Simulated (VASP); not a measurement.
# HfAu2 (I4/mmm) in VASP: notebook

Runs on HfAu2. Level: PBEsol. Tasks: single point.

Everything below comes from runs of VASP 6.6.1. Logs are shortened: lines on timing, memory, paths and dates and some standing lists are left out, and cuts for length are marked.

### Step 1. The cell of the first run

The structure is tetragonal, space group I4/mmm (No. 139). The conventional cell has a = 3.490 Å, b = 3.490 Å, c = 9.017 Å, α = 90.00°, β = 90.00°, γ = 90.00°. Hf (site symmetry 4/mmm) has 10 Au at 2.90 to 2.99 Å and 4 Hf at 3.49 Å within 3.8 Å. Au (site symmetry 4mm) has 9 Au at 2.88 to 3.49 Å and 5 Hf at 2.90 to 2.99 Å within 3.8 Å.

### Step 2. Single point, PBEsol (uniaxial strain along c: +4.0 %)

The input, INCAR:

```
SYSTEM = HfAu2
ALGO = Normal ; EDIFF = 1E-7
ENCUT = 520 ; GGA = PS
ISIF = 2 ; ISMEAR = 0
LASPH = .True. ; LCHARG = .True.
LELF = .True. ; LREAL = .False.
LVHAR = .True. ; LWAVE = .False.
NBANDS = 41 ; NELM = 100
PREC = Accurate ; SIGMA = 0.1
```

The input, KPOINTS:

```
k-points
0
Gamma
  10 10 4
  0 0 0
```

The input, POSCAR:

```
HfAu2
1.0
    3.4897557177      0.0000000000      0.0000000000
    0.0000000000      3.4897557177      0.0000000000
    0.0000000000      0.0000000000      9.0174533050
Hf Au
2 4
Direct
    0.0000000000      0.0000000000      0.0000000000
    0.5000000000      0.5000000000      0.5000000000
    0.5000000000      0.5000000000      0.1680038158
    0.0000000000      0.0000000000      0.3319961842
    0.0000000000      0.0000000000      0.6680038158
    0.5000000000      0.5000000000      0.8319961842
```

Potentials or basis: VASP PAW PBE potentials, release 64 (Hf_pv, Au).

Command:

```bash
> cat potpaw_PBE.64/Hf_pv/POTCAR potpaw_PBE.64/Au/POTCAR > POTCAR
> mpirun -np 1 vasp_std > vasp.out
```

OUTCAR:

```text
SYSTEM = HfAu2
   EDIFF = 1E-7
   ENCUT = 520
   GGA = PS
   ISIF = 2
   ISMEAR = 0
   LASPH = .True.
   LREAL = .False.
   NELM = 100
   PREC = Accurate

 ion  position               nearest neighbor table
   1  0.000  0.000  0.000-   3 2.90   6 2.90   3 2.90   6 2.90   3 2.90   6 2.90   3 2.90   6 2.90
                             5 2.99   4 2.99
   2  0.500  0.500  0.500-   4 2.90   5 2.90   4 2.90   5 2.90   4 2.90   5 2.90   4 2.90   5 2.90
                             3 2.99   6 2.99
   3  0.500  0.500  0.168-   4 2.88   4 2.88   4 2.88   4 2.88   1 2.90   1 2.90   1 2.90   1 2.90
                             2 2.99   6 3.03
   4  0.000  0.000  0.332-   3 2.88   3 2.88   3 2.88   3 2.88   2 2.90   2 2.90   2 2.90   2 2.90
                             1 2.99   5 3.03
   5  0.000  0.000  0.668-   6 2.88   6 2.88   6 2.88   6 2.88   2 2.90   2 2.90   2 2.90   2 2.90
                             1 2.99   4 3.03
   6  0.500  0.500  0.832-   5 2.88   5 2.88   5 2.88   5 2.88   1 2.90   1 2.90   1 2.90   1 2.90
                             2 2.99   3 3.03

  LATTYP: Found a simple tetragonal cell.
 ALAT       =     3.4897557177
 C/A-ratio  =     2.5839783740

  Lattice vectors:

 A1 = (   3.4897557177,   0.0000000000,   0.0000000000)
 A2 = (   0.0000000000,   3.4897557177,   0.0000000000)
 A3 = (   0.0000000000,   0.0000000000,   9.0174533050)

Analysis of symmetry for initial positions (statically):
=====================================================================
 Subroutine PRICEL returns following result:

  LATTYP: Found a body centered tetragonal cell.
 ALAT       =     3.4897557177
 C/A-ratio  =     2.5839783740

  Lattice vectors:

 A1 = (  -1.7448778589,   1.7448778589,   4.5087266525)
 A2 = (   1.7448778589,  -1.7448778589,   4.5087266525)
 A3 = (   1.7448778589,   1.7448778589,  -4.5087266525)

   2 primitive cells build up your supercell.

 Routine SETGRP: Setting up the symmetry group for a
 simple tetragonal supercell.

 Subroutine GETGRP returns: Found 16 space group operations
 (whereof 16 operations were pure point group operations)
 out of a pool of 16 trial point group operations.

The static configuration has the point symmetry D_4h.

Analysis of symmetry for dynamics (positions and initial velocities):
=====================================================================
 Subroutine PRICEL returns following result:

[... 122 lines left out ...]
   LREAL  =      F    real-space projection
   EDIFFG = 0.1E-05   stopping-criterion for IOM
   NSW    =      0    number of steps for IOM
   IBRION =     -1    ionic relax: 0-MD 1-quasi-New 2-CG
   NFREE  =      0    steps in history (QN), initial steepest desc. (CG)
   ISIF   =      2    stress and relaxation
   ISYM   =      2    0-nonsym 1-usesym 2-fastsym
   POTIM  = 0.5000    time-step for ionic-motion
   TEBEG  =    0.0;   TEEND  =   0.0 temperature during run
   PSTRESS=    0.0 pullay stress
   NELECT =      64.0000    total number of electrons
   NUPDOWN=      -1.0000    fix difference up-down
   EMIN   =  10.00;   EMAX   =-10.00  energy-range for DOS
   EFERMI =   0.00;   METHOD = LEGACY
   ISMEAR =     0;   SIGMA  =   0.10  broadening in eV -4-tet -1-fermi 0-gaus
   EFERMI_NEDOS =   21; number of points for ismear=-14 and -15
   IALGO  =     38    algorithm
   IMIX   =      4    mixing-type and parameters
     AMIX     =   0.40;   BMIX     =  1.00
     AMIX_MAG =   1.60;   BMIX_MAG =  1.00
  volume/ion in A,a.u.               =      18.30       123.51
  Fermi-wavevector in a.u.,A,eV,Ry     =   1.367446  2.584098 25.441649  1.869908
  Thomas-Fermi vector in A             =   2.493498
   LORBIT       =      0    0 simple, 1 ext, 2 COOP (PROOUT), +10 PAW based schemes
   GGA     = PS    functional components
   LHFCALC =     F    Hartree Fock is set to
   AEXX    =    0.0000 exact exchange contribution
   IVDW    =     0    specifies the selected vdW correction
   LEPSILON=     F    determine dielectric tensor
   LRPA    =     F    only Hartree local field effects (RPA)
 non-spin polarized calculation
 Gauss-broadening in eV      SIGMA  =   0.10
  energy-cutoff  :      520.00
  volume of cell :      109.82
 maximum number of plane-waves:      2994
 NGX is ok and might be reduce to    28
   NGX = 13   NGY = 13   NGZ = 33

 number of electron      64.0000009 magnetization

 Free energy of the ion-electron system (eV)
  ---------------------------------------------------
  ext. energy  EPLUGINS =         0.00000000
  ---------------------------------------------------
  free energy    TOTEN  =       -40.34062638 eV

  energy without entropy =      -40.32385958  energy(sigma->0) =      -40.33224298

 E-fermi :   8.6203     XC(G=0): -12.4622

 val. band max:        8.6201844725   @ k =   0.4000   0.1000   0.2500
 cond. band min:       8.6275173312   @ k =   0.1000   0.1000   0.5000
 fundamental gap:      0.0073328586
 Fermi energy:         8.6203073787

 k-point     1 :       0.0000    0.0000    0.0000
  band No.  band energies     occupation
      1     -23.0914      2.00000
      2     -23.0825      2.00000
      3     -22.9550      2.00000
      4     -22.9550      2.00000
      5     -22.9538      2.00000
      6     -22.9538      2.00000
[... 1045 lines left out ...]
     40      11.4741      0.00000
     41      12.1470      0.00000

 [... further k-points ...]

------------------------ aborting loop because EDIFF is reached ----------------------------------------

  FORCE on cell =-STRESS in cart. coord.  units (eV):
  Direction    XX          YY          ZZ          XY          YZ          ZX
  --------------------------------------------------------------------------------------
  -------------------------------------------------------------------------------------
  Total       -1.6670901     -1.6670901     -5.8533109     -0.0000000      0.0000000      0.0000000
  in kB      -24.3217986    -24.3217986    -85.3961355     -0.0000000      0.0000000      0.0000000
  external PRESSURE =     -44.6799109 kB  Pullay stress =       0.0000000 kB

 VOLUME and BASIS-vectors are now :
 -----------------------------------------------------------------------------
  energy-cutoff  :      520.00
  volume of cell :      109.82
      direct lattice vectors                 reciprocal lattice vectors
     3.489755718  0.000000000  0.000000000     0.286553009  0.000000000  0.000000000
     0.000000000  3.489755718  0.000000000     0.000000000  0.286553009  0.000000000
     0.000000000  0.000000000  9.017453305     0.000000000  0.000000000  0.110896055

 POSITION                                       TOTAL-FORCE (eV/Angst)
 -----------------------------------------------------------------------------------
      0.00000      0.00000      0.00000        -0.000000      0.000000      0.000000
      1.74488      1.74488      4.50873        -0.000000      0.000000      0.000000
      1.74488      1.74488      1.51497         0.000000      0.000000     -0.035549
      0.00000      0.00000      2.99376        -0.000000     -0.000000      0.035549
      0.00000      0.00000      6.02369        -0.000000     -0.000000     -0.035549
      1.74488      1.74488      7.50249         0.000000      0.000000      0.035549
 -----------------------------------------------------------------------------------
    total drift:                                0.000000      0.000000      0.000000

  FREE ENERGIE OF THE ION-ELECTRON SYSTEM (eV)
  ---------------------------------------------------
  free  energy   TOTEN  =       -40.3406263824 eV

  energy  without entropy=      -40.3238595759  energy(sigma->0) =      -40.33224298
```

OSZICAR:

```text
N       E                     dE             d eps       ncg     rms          rms(c)
DAV:   1     0.387790191740E+03    0.38779E+03   -0.33123E+04  5166   0.152E+03
DAV:   2    -0.273520486705E+02   -0.41514E+03   -0.39287E+03  5758   0.364E+02
DAV:   3    -0.437718750676E+02   -0.16420E+02   -0.15982E+02  6044   0.602E+01
DAV:   4    -0.440428636257E+02   -0.27099E+00   -0.26976E+00  5809   0.791E+00
DAV:   5    -0.440468839619E+02   -0.40203E-02   -0.40174E-02  6070   0.911E-01    0.777E+01
DAV:   6    -0.409300927681E+02    0.31168E+01   -0.10045E+01  5609   0.186E+01    0.406E+01
DAV:   7    -0.405154314417E+02    0.41466E+00   -0.25322E+00  5548   0.677E+00    0.107E+01
DAV:   8    -0.403535544928E+02    0.16188E+00   -0.71420E-01  5648   0.488E+00    0.260E+00
DAV:   9    -0.403425272048E+02    0.11027E-01   -0.11810E-01  5857   0.157E+00    0.322E+00
DAV:  10    -0.403406855665E+02    0.18416E-02   -0.36940E-03  5742   0.308E-01    0.562E-01
DAV:  11    -0.403406379587E+02    0.47608E-04   -0.39919E-04  5896   0.881E-02    0.268E-01
DAV:  12    -0.403406271297E+02    0.10829E-04   -0.72118E-05  5927   0.453E-02    0.113E-01
DAV:  13    -0.403406265136E+02    0.61610E-06   -0.13637E-05  5922   0.160E-02    0.199E-02
DAV:  14    -0.403406263262E+02    0.18745E-06   -0.74978E-07  5625   0.401E-03    0.154E-02
DAV:  15    -0.403406263824E+02   -0.56169E-07   -0.60686E-08  3020   0.133E-03
   1 F= -.40340626E+02 E0= -.40332243E+02  d E =-.167668E-01
```

It took 5.2 min on 1 thread of AMD EPYC 7R43 (Zen 3), shared host; peak memory 0.34 GiB.

Results:

* Free energy: -40.3406 eV
* Pressure: -4.5 GPa
* Largest force: 0.036 eV/Å
* Band gap on the k mesh: zero (bands 32 and 33 overlap by 0.62 eV)

Forces in eV/Å, atoms in the order of the input:
```
Hf   0.000  0.000  0.000
Hf   0.000  0.000  0.000
Au   0.000  0.000 -0.036
Au   0.000  0.000  0.036
Au   0.000  0.000 -0.036
Au   0.000  0.000  0.036
```

Levels at points of the mesh, in eV from the Fermi level:
| k point | band 30 | band 31 | band 32 | band 33 | band 34 | band 35 |
| --- | --- | --- | --- | --- | --- | --- |
| (0.00, 0.00, 0.00) | -2.17 | -0.19 | 0.05 | 0.59 | 0.59 | 0.83 |
| (0.50, 0.00, 0.00) | -3.07 | -2.01 | -2.01 | 0.27 | 0.27 | 0.92 |
| (0.50, 0.50, 0.00) | -2.56 | -1.48 | -1.48 | 0.90 | 0.90 | 1.09 |
| (0.00, 0.00, 0.50) | -3.25 | -0.07 | -0.07 | 1.19 | 1.19 | 1.19 |
| (0.50, 0.00, 0.50) | -3.07 | -0.55 | -0.55 | -0.54 | -0.54 | 0.82 |
| (0.50, 0.50, 0.50) | -2.16 | -2.16 | -2.16 | 0.20 | 0.20 | 2.60 |

Caveat: the cell differs from its parent crystal (uniaxial strain along c: +4.0 %); the cell stands under tension; the PAW data sets were made with another functional, which shifts forces and pressure a little; spin-orbit coupling is left out, which moves the levels of the heavy elements.

(Part 1 of 2 ends here.)
